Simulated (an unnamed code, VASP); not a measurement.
## GaSn31O64 in two plane-wave programs

Aim: how closely do two programs agree when they are given the same cell, functional and k mesh? Of the first pair: The structure shown is the start of the unnamed-code relaxation below; VASP solves that cell, so the two are compared at the walk's first step.

Calculated with the unnamed code; plane waves, with VASP 6.6.1 beside it; HSE06.

## Step 1: The structure

The cell holds 96 atoms: 31 Sn, 64 O and 1 Ga. Its edges and angles: a = 11.498 Å, b = 11.498 Å, c = 13.485 Å, α = 54.1°, β = 54.1°, γ = 71.8°. It derives from SnO2 (SnO2 (P4_2/mnm)). Nearest the centre at fractional (0.500, 0.500, 0.347): O86 at 0.04 Å, Ga96 at 2.03 Å, Sn2 at 2.03 Å, Sn25 at 2.05 Å, O84 at 2.60 Å, O43 at 2.89 Å, O65 at 2.89 Å, O80 at 2.90 Å. The cell carries charge −1.

## Step 2: unnamed code: relaxation, HSE06

The unnamed code runs on its PAW soft_1 files.

The two programs are compared at the cell with which this relaxation starts, whose forces are those of its first step.

Input file input.yaml:

```yaml
crystal:
  lattice:
    - [0.0, 4.76781182, 3.21190266]
    - [4.76781182, 0.0, 3.21190266]
    - [4.76781182, 4.76781182, 0.0]
  atoms:
    - { symbol: Sn, position: [0.25, 0.25, 0.25] }
    - { symbol: Sn, position: [0.75, 0.75, 0.75] }
    - { symbol: Sn, position: [0.0, 0.0, 0.0] }
    - { symbol: Sn, position: [0.5, 0.5, 0.5] }
    - { symbol: O, position: [0.056272, 0.443728, 0.75] }
    - { symbol: O, position: [0.556272, 0.943728, 0.25] }
    - { symbol: O, position: [0.443728, 0.056272, 0.75] }
    - { symbol: O, position: [0.943728, 0.556272, 0.25] }
    - { symbol: O, position: [0.0, 0.0, 0.306272] }
    - { symbol: O, position: [0.5, 0.5, 0.806272] }
    - { symbol: O, position: [0.0, 0.0, 0.693728] }
    - { symbol: O, position: [0.5, 0.5, 0.193728] }
  supercell: [2, 2, 2]
  defects: [{ substitution: { at: 86, symbol: Ga } }]
total_charge: -1
basis:
  ecutwfc: 420
  xc_grid: 2
hamiltonian:
  xc: hse06
  pseudopotentials: { kind: paw, paw: { folder: soft_1 } }
kpoints:
  mp_grid: { grid: [1, 1, 1] }
scf:
  occupations: { method: fixed }
  max_iter: 80
output:
  forces: true
  charged_corrections:
    epsilon: [4.6, 4.6, 4.91]
    static_epsilon: [13.48, 13.48, 10.42]
    defect_position: [0.5, 0.5, 0.346864]
relax:
  f_tol: 0.03
  max_steps: 45
  random_displacement: { amplitude: 0.04, seed: 3019 }
checkpoint:
  write: "../qm1.hrelax.run"
  compress: false
  write_wavefunctions: true
  write_every: 100000
```

Started as:

```sh
dft run input.yaml --threads 32 --pin off --max-ram 84787MiB --backend cuda --events-out ev --progress --plain --runs-dir out --max-vram 78GiB
```

Numbers of over 12 decimals in the logs are rounded to 6 here.

What it wrote:

```text
exact exchange: scf.exx.singularity resolves to wigner_seitz, which cuts the screened interaction at the faces of the exchange supercell's Wigner-Seitz cell, so that each pair interacts once, at the shortest of its separations (the periodic images that this leaves out come, for a point-like exchange hole, to about 0.002 eV on a filled level). The cut falls within the interaction's reach, and what an exchange supercel
Engine: dft, aarch64-unknown-linux-gnu
Pseudopotentials: kind: paw
Pseudopotential: Sn, paw, valence charge 14, recommended cutoff 420 eV (normal), soft_1/Sn.paw
Pseudopotential: O, paw, valence charge 6, recommended cutoff 420 eV (normal), soft_1/O.paw
Pseudopotential: Ga, paw, valence charge 13, recommended cutoff 420 eV (normal), soft_1/Ga.paw
Functional definition: HSE06
  parameter a = 0.25
  parameter omega = 0.11/bohr
  exchange = pbe_x - a*pbe_x_sr(omega) + a*exact_x_sr(omega)
  correlation = pbe_c
davidson cushion auto → on  (no smearing: the cushion is to keep the highest requested band from converging to the state above it; pin scf.eigensolver.cushion to override)
[...]
Crystal: 96 atoms, lattice volume = 1168.209 Å³
Basis set: ecut = 420 eV, 22821 PW (Γ), exchange–correlation on 160×160×192 points (8 copies of the dense FFT grid, shifted against one another)
Bands: 512, of which v1, the nominal top of the filled ones, is band 416 counted from 1 (415 counted from 0)
Symmetry: 1 space group operations
k-points: 1
Non-local potential: Sn, projectors of the file, l = 0: 2, l = 1: 2, l = 2: 2, l = 3: 1
Non-local potential: O, projectors of the file, l = 0: 2, l = 1: 2, l = 2: 1
Non-local potential: Ga, projectors of the file, l = 0: 2, l = 1: 2, l = 2: 3, l = 3: 1
PAW form: soft (Blöchl's): semilocal exchange-correlation on the pseudo side does not see the compensation charge
PAW frozen core: Sn, regenerated for the run's functional, and the local potential with it (the file was generated under x = pbe(κ = 0.804, μ = 0.219515), c = pbe(β = 0.066725))
PAW frozen core: O, regenerated for the run's functional, and the local potential with it (the file was generated under x = pbe(κ = 0.804, μ = 0.219515), c = pbe(β = 0.066725))
PAW frozen core: Ga, regenerated for the run's functional, and the local potential with it (the file was generated under x = pbe(κ = 0.804, μ = 0.219515), c = pbe(β = 0.066725))
PAW one-centre angular grid: Sn, 590 points (default); XC on 64 Gauss nodes
PAW one-centre angular grid: O, 110 points (default); XC on 96 Gauss nodes
PAW one-centre angular grid: Ga, 590 points (default); XC on 64 Gauss nodes
Initial density: superposition of atomic densities (chi_scale 0.1, normalization cell, long waves kept (reshape's long-wave potential 0.05 eV rms))
Initial wavefunctions: pseudopotential atomic-orbital guess
[...]
Functional: x = pbe(κ = 0.804, μ = 0.219515), c = pbe(β = 0.066725), warm-up for x = pbe(κ = 0.804, μ = 0.219515) + 0.25 (exact − pbe) at short range (hse, ω = 0.207870 Å⁻¹), c = pbe(β = 0.066725); HSE06 as pw.x's `hse` composes it (authors' and Libxc's form: `xc: wpbeh`)
SCF iter   1: F=—  HF=-226846.526306 eV  |Δ(HF+E_count)|=         —  Δρ=7.92e-2  dr2=5.70e1  Hψ=1569
preconditioner: auto → none  [insulator: Δε(μ)=1.405 eV  Ē_g=19.897 eV  n_scr=352 (ndim 8)  ℏωp=31.3 eV  f_vac=0.000]
SCF iter   2: F=—  HF=-226836.802573 eV  |Δ(HF+E_count)|=    9.72e0  Δρ=4.83e-2  dr2=2.23e1  Hψ=1404
[...]
SCF iter  13: F=-226835.497852 eV  HF=-226835.497852 eV  |Δ(HF+E_count)|=   9.62e-8  Δρ=3.17e-6  dr2=6.44e-8  Hψ=1312
SCF 1 converged in 13 iterations: F = -226835.497852 eV  dr2 = 6.44e-8
  greatest PAW one-centre occupation: 0.997 electrons in one spin orbital (limit 2), on the Ga atom at site 86 (counted from 0), in its partial waves of l = 2
[...]
hybrid outer 1: dexx = +4.061e-1 eV, tail = 1.49e-3 eV
[...]
hybrid outer 2: dexx = +2.940e-5 eV, tail = 5.29e-7 eV, Δε = 2.61e-3 eV (about 5.95e-5 eV left of the loop's levels), ΔF = 6.65e-3 eV/Å (tail 9.75e-4)
[...]
hybrid outer 1: dexx = +1.548e1 eV, tail = 1.06e-1 eV
[...]
hybrid outer 2: dexx = +2.362e-3 eV, tail = 5.12e-5 eV, Δε = 2.81e-2 eV (about 8.57e-4 eV left of the loop's levels), ΔF = 1.45e0 eV/Å (tail 2.12e-1)
[...]
hybrid outer 3: dexx = +8.652e-7 eV, tail = 6.18e-7 eV, Δε = 1.37e-3 eV (about 1.98e-4 eV left of the loop's levels), ΔF = 6.11e-2 eV/Å (tail 3.72e-2)
[...]
hybrid outer 1: dexx = +4.590e0 eV, tail = 3.33e-2 eV
[...]
hybrid outer 2: dexx = +8.049e-4 eV, tail = 1.19e-5 eV, Δε = 7.63e-3 eV (about 1.97e-4 eV left of the loop's levels), ΔF = 6.31e-1 eV/Å (tail 1.77e-1)
[...]
hybrid outer 3: dexx = +3.103e-7 eV, tail = 8.74e-8 eV, Δε = 6.64e-5 eV (about 5.81e-6 eV left of the loop's levels), ΔF = 2.96e-2 eV/Å (tail 5.75e-3)
[...]
SCF 10 converged in 2 iterations: F = -226954.802267 eV  dr2 = 1.52e-8
[...]
SCF 11 converged in 2 iterations: F = -226954.802267 eV  dr2 = 9.18e-9
[...]
relax step   4: F+E_penalty+E_count = -226954.80226742 eV  Δ(F+E_penalty+E_count) = -1.531e-8 eV  max|allowed force component| = 4.681e-2 eV/Å  Δτ_max = 0.0000 Å  (4 SCF iters, accepted)
[...]
Frozen-core exchange: fock
[...]
SCF 12 stopped early in 7 iterations: F = -226954.802535 eV  dr2 = 1.74e-5
[...]
hybrid outer 1: dexx = +3.697e-2 eV, tail = 2.56e-4 eV
[...]
Frozen-core exchange: fock
SCF iter   1: F=—  HF=-226954.803943 eV  |Δ(HF+E_count)|=         —  Δρ=4.56e-5  dr2=1.89e-5  Hψ=1207
[...]
SCF iter   7: F=-226954.803942 eV  HF=-226954.803942 eV  |Δ(HF+E_count)|=  7.86e-10  Δρ=1.34e-7  dr2=5.11e-10 sched 1.00e-12)  Hψ=1131
SCF 13 converged in 7 iterations: F = -226954.803942 eV  dr2 = 5.11e-10
[...]
hybrid outer 2: dexx = +5.593e-6 eV, tail = 7.72e-8 eV, Δε = 6.97e-4 eV (about 1.67e-5 eV left of the loop's levels), ΔF = 5.53e-2 eV/Å (tail 1.45e-2)
[...]
Frozen-core exchange: fock
SCF iter   1: F=—  HF=-226954.803942 eV  |Δ(HF+E_count)|=         —  Δρ=9.03e-7  dr2=9.30e-9  Hψ=2064  reapply=1
[...]
SCF iter   2: F=-226954.803942 eV  HF=-226954.803942 eV  |Δ(HF+E_count)|=   3.43e-9  Δρ=3.31e-7  dr2=5.64e-10 sched 1.07e-12)  Hψ=1152
SCF 14 converged in 2 iterations: F = -226954.803942 eV  dr2 = 5.64e-10
[...]
hybrid outer 3: dexx = +1.602e-9 eV, tail = 1.63e-9 eV, Δε = 9.36e-6 eV (about 1.43e-6 eV left of the loop's levels), ΔF = 2.67e-3 eV/Å (tail 1.31e-3)
the search or the solves at the SCF's close seem to have found levels that the self-consistency loop had missed (the run counts 1). By its estimate they hold under 1e-12 electrons; where the run keeps them, the occupations were computed again with them
relax step   5: F+E_penalty+E_count = -226954.80394187 eV  Δ(F+E_penalty+E_count) = -1.674e-3 eV  max|allowed force component| = 1.003e-2 eV/Å  Δτ_max = 0.0056 Å  (16 SCF iters, accepted)
hybrid SCF converged: 3 outer / 16 inner (+0 warm-up), last move |dexx| = 1.60e-9 eV, tail = 1.63e-9 eV
Stability not checked: this state was not tested for a lower state beside it, because the functional holds exact exchange (a hybrid, or Hartree-Fock), whose exchange loop this test does not read (fock_operator; see scf.lower_state_search)
Free energy (F): -226954.803942 eV
Frozen-core exchange: fock
Harris-Foulkes:  -226954.803942 eV  (|F-HF|=1.16e-10)
Internal energy: -226954.803942 eV  (E = F + TS)
E sigma→0 (E₀):  -226954.803942 eV
Fermi energy:    7.888306 eV
--- Per-component energies (eV) ---
  E_band       = -3745.219500
  E_kinetic    = 16276.100436
  E_local      = -51646.661171  (includes V_loc(G=0)·N_el)
  E_nonlocal   = 7621.562595
  E_hartree    = 23779.754730
  E_xc         = -6827.485881
  E_vxc        = -6675.634179  (∫ρ·V_xc dr)
  E_exx        = -2445.918163  (= α·E_x^exact, valence–valence)
  E_paw        = -147423.087059  (= ΣΔE_a)
  E_vpaw       = -11988.322006  (= ΣTr[D̂ρ^β])
  E_aug_tail   = 0.061654  (compensation charges beyond the density's cutoff)
  E_ewald      = -66295.562266
  E_core_change = 6.431184  (= ΣΔE_core)
  E_smearing   = -0.000000  (= −TS)
  E_closure    = -0.000001  (closes the sum)
  E_deformation_potential = -17.402317  (in the stress; not in F)
  Σ components = -226954.803942   (vs F -226954.803942, Δ=-2.91e-11)
--- Forces (eV/Å), atoms counted from 1 ---
  atom   1  Sn     0.00037771    -0.00057821    -0.00234637
  atom   2  Sn    -0.00228489    -0.00096494    -0.00668241
  atom   3  Sn     0.00224821     0.00226182    -0.00073171
  atom   4  Sn    -0.00061994    -0.00129473     0.00055333
  atom   5  O     -0.00088691     0.00193804     0.00136242
  atom   6  O     -0.00381491    -0.00116584    -0.00025369
  [... 90 more lines of this table ...]
  max |Σ_I F_I| component: 2.62e-4 eV/Å
--- Charged-cell corrections in eV (Makov–Payne, q = -1.000 e, ε = [13.480, 13.480, 10.420]) ---
  F (periodic)     = -226954.803942  (uncorrected; the corrections below are reported, never added to it)
  E_corr1          = +0.159600  (monopole, q²α_M/2ε̄L, of the cell on which ε is isotropic)
  F Makov-Payne    = -226954.644341  (F + E_corr1; no measured alignment; for a localised charge, not one spread in a band: unchecked)
  no potential alignment in this run, which stands beside a crystal: run the host's input off dft write-host-input, and read the two finished runs by dft place-levels (neither reads a slab, a wire or a sheet, whose cell leaves a vacuum)
--- Band table (eV) ---
  k-point 0: bands = ["-14.6927", "-14.6712", "-14.6444", "-14.5930", "-14.5586", "-14.4928", "-14.4573", "-14.4410", "-14.4307", "-14.4253", "-14.4194", "-14.4132", "-14.4121", "-14.3892", "-14.3815"
  guard bands above this table: 47 of the run's 512 bands. The solve was not asked for them (output.publish_guard_bands: true or output.eigenvalues: true publishes all)
--- Relaxed structure (5 steps of the walk, 5 accepted, 0 SCFs on fresh bases) ---
  F+E_penalty+E_count = -226954.80394187 eV   max|allowed force component| = 1.003e-2 eV/Å
  atoms:
    - { symbol: Sn, position: [0.125137, 0.125497, 0.125020] }
    - { symbol: Sn, position: [0.376210, 0.376565, 0.376566] }
    - { symbol: Sn, position: [-0.000391413, -5.5773345536277714e-5, 0.000378058] }
    - { symbol: Sn, position: [0.249430, 0.249757, 0.250577] }
    - { symbol: O, position: [0.027568, 0.222355, 0.375176] }
    - { symbol: O, position: [0.277711, 0.471924, 0.125432] }
  [... 90 more lines of this table ...]
```

The job ended after 32 s (1 × NVIDIA GB200 (shared by up to 2 runs) with 32 threads of Arm Neoverse V2, shared host; peak memory 2.1 GiB).

## Step 3: VASP: single point, HSE06, start cell, pair 1

The same cell, functional and mesh now go to VASP, with its own data sets.

Lines of VASP's logs that name or quote its potential files are left out.

The run reads the wave functions of an earlier VASP run, which isn't shown here.

Input file INCAR:

```
SYSTEM = GaSn31O64
PREC = Accurate
ENCUT = 520
EDIFF = 1E-06
NELM = 100
ISMEAR = 0
SIGMA = 0.01
LREAL = Auto
ALGO = Normal
LHFCALC = .TRUE.
AEXX = 0.25
GGA = PE
HFSCREEN = 0.208
LASPH = .TRUE.
NELECT = 832
NBANDS = 483
PRECFOCK = Fast
LORBIT = 11
LWAVE = .FALSE.
LCHARG = .FALSE.
ISIF = 2
```

Input file POSCAR:

```
GaSn31O64
1.0
    0.0000000000      9.5356236445      6.4238053132
    9.5356236445      0.0000000000      6.4238053132
    9.5356236445      9.5356236445      0.0000000000
Sn O Ga
31 64 1
Direct
    0.1207507632      0.1253650393      0.1271617056
    0.3766869080      0.3787843062      0.3732378234
[... 2 atom lines left out ...]
    0.1292789463      0.1253987596      0.6225334435
[... 2 atom lines left out ...]
    0.2482420193      0.2534855149      0.7479172623
[... 1 atom line left out ...]
    0.3724913049      0.8727207789      0.3793210849
    0.9986311330      0.5020067044      0.0021029563
    0.2494129048      0.7485936797      0.2481948214
    0.1284729006      0.6245075782      0.6218713104
[... 1 atom line left out ...]
    0.0006334647      0.4981363211      0.5032664562
[... 2 atom lines left out ...]
    0.8778325204      0.3774981764      0.3738947337
    0.4984558325      0.9993799275      0.9983129345
    0.7493678747      0.2459923033      0.2533982114
    0.6272251343      0.1224862541      0.6269141277
[... 1 atom line left out ...]
    0.5023450807      0.9987597696      0.4971700381
[... 1 atom line left out ...]
    0.6264633540      0.6231075169      0.1276561738
[... 1 atom line left out ...]
    0.4976973200      0.4993752386      0.9989665770
    0.7525396082      0.7475058525      0.2515897867
[... 1 atom line left out ...]
    0.8730314644      0.8725071149      0.8793447433
[... 2 atom lines left out ...]
    0.2762796120      0.4731204344      0.1277841539
[... 3 atom lines left out ...]
    0.2479060187      0.2479060187      0.4030215170
[... 3 atom lines left out ...]
    0.2805916077      0.4714548452      0.6264282499
[... 1 atom line left out ...]
    0.4705872176      0.2819262482      0.6227864713
[... 3 atom lines left out ...]
    0.2509940375      0.2508891676      0.5987668488
[... 2 atom lines left out ...]
    0.2198873763      0.5242198572      0.3781857244
    0.4756645823      0.7781094048      0.1217792989
    0.9995216352      0.4962904022      0.1567345317
    0.2483273679      0.7517029392      0.4007125094
[... 1 atom line left out ...]
    0.2524918621      0.7483167998      0.0985077290
[... 4 atom lines left out ...]
    0.0016977610      0.4990957474      0.6500687340
[... 2 atom lines left out ...]
    0.2463257780      0.7504354387      0.5999744013
    0.5323728260      0.2218530205      0.3731788528
    0.7763338937      0.4710575837      0.1290080453
[... 1 atom line left out ...]
    0.9682917296      0.2803451155      0.1257111787
    0.5041369308      0.0002370099      0.1518243606
    0.7540855370      0.2515489250      0.4005321797
[... 1 atom line left out ...]
    0.7458580004      0.2488794937      0.0990788700
[... 4 atom lines left out ...]
    0.4984738053      0.9959371933      0.6562487813
[... 2 atom lines left out ...]
    0.7459882709      0.2489048942      0.5985488541
    0.5247943513      0.7193280357      0.3770868806
[... 1 atom line left out ...]
    0.7191142862      0.5307679266      0.3762519309
[... 1 atom line left out ...]
    0.5013120642      0.4963831784      0.1554881865
[... 1 atom line left out ...]
    0.4989459556      0.4999946547      0.3502905812
    0.7475328869      0.7523569028      0.0952017154
[... 4 atom lines left out ...]
    0.4996980178      0.4958178311      0.6560732679
    0.7469584781      0.7474828276      0.9046377454
[... 2 atom lines left out ...]
    0.5018913747      0.5003183260      0.4962604353
```

Input file KPOINTS:

```
Automatic mesh
0
Gamma
1 1 1
0 0 0
```

The projector-augmented-wave data sets are Sn_d, O and Ga_d (PBE family, release 64).

Started as:

```sh
export OMP_NUM_THREADS=4
mpirun -np 1 vasp_gam
```

What it wrote:

```text
[banner, memory and clock lines left out]
running    1 mpi-ranks, on    1 nodes
[...]
Offloading initialized ...    1 GPUs detected
[...]
LDA part: xc-table for (Slater+PW92), standard interpolation
 found WAVECAR, reading the header
 POSCAR, INCAR and KPOINTS ok, starting setup
[...]
reading WAVECAR
 the WAVECAR file was read successfully
 initial charge from wavefunction
 entering main loop
       N       E                     dE             d eps       ncg     rms          rms(c)
DAV:   1    -0.746948180583E+03   -0.74695E+03   -0.18758E+01  1252   0.109E+01    0.554E+00
DAV:   2    -0.747371955446E+03   -0.42377E+00   -0.23139E+00  1212   0.351E+00    0.463E+00
DAV:   3    -0.747313946355E+03    0.58009E-01   -0.19281E-01  1548   0.123E+00    0.307E+00
DAV:   4    -0.747301819545E+03    0.12127E-01   -0.49486E-02  1332   0.478E-01    0.189E+00
[...]
DAV:   9    -0.747295122877E+03    0.31078E-04   -0.67120E-05  1332   0.217E-02    0.141E-01
DAV:  10    -0.747295117706E+03    0.51713E-05   -0.17991E-05  1172   0.118E-02    0.843E-02
DAV:  11    -0.747295118643E+03   -0.93768E-06   -0.63449E-06  1052   0.703E-03
   1 F= -.74729512E+03 E0= -.74729512E+03  d E =-.812031E-73
```

Parts of OUTCAR (step 3):

```text
  FREE ENERGIE OF THE ION-ELECTRON SYSTEM (eV)
  ---------------------------------------------------
  free  energy   TOTEN  =      -747.2951186434 eV

  energy  without entropy=     -747.2951186434  energy(sigma->0) =     -747.29511864
```

The run ends at a pressure of -1.13 GPa, with forces up to 2.8 eV/Å.

[end of part 1 of 2]

[Lines on the potential files, build, host, timing and source positions are cut from VASP's logs without a mark.]

[Logs are printed without paths, hosts, clocks, repeated set-up lines and the standing remarks that a program may print on its own settings, such as how far it seeks lower states.]

[Hosts, paths, dates, database ids (printed as entryN), source tags and the programs' standing remarks are cut or masked in the printed files.]

[VASP runs that did not converge can be left out without a line of their own.]
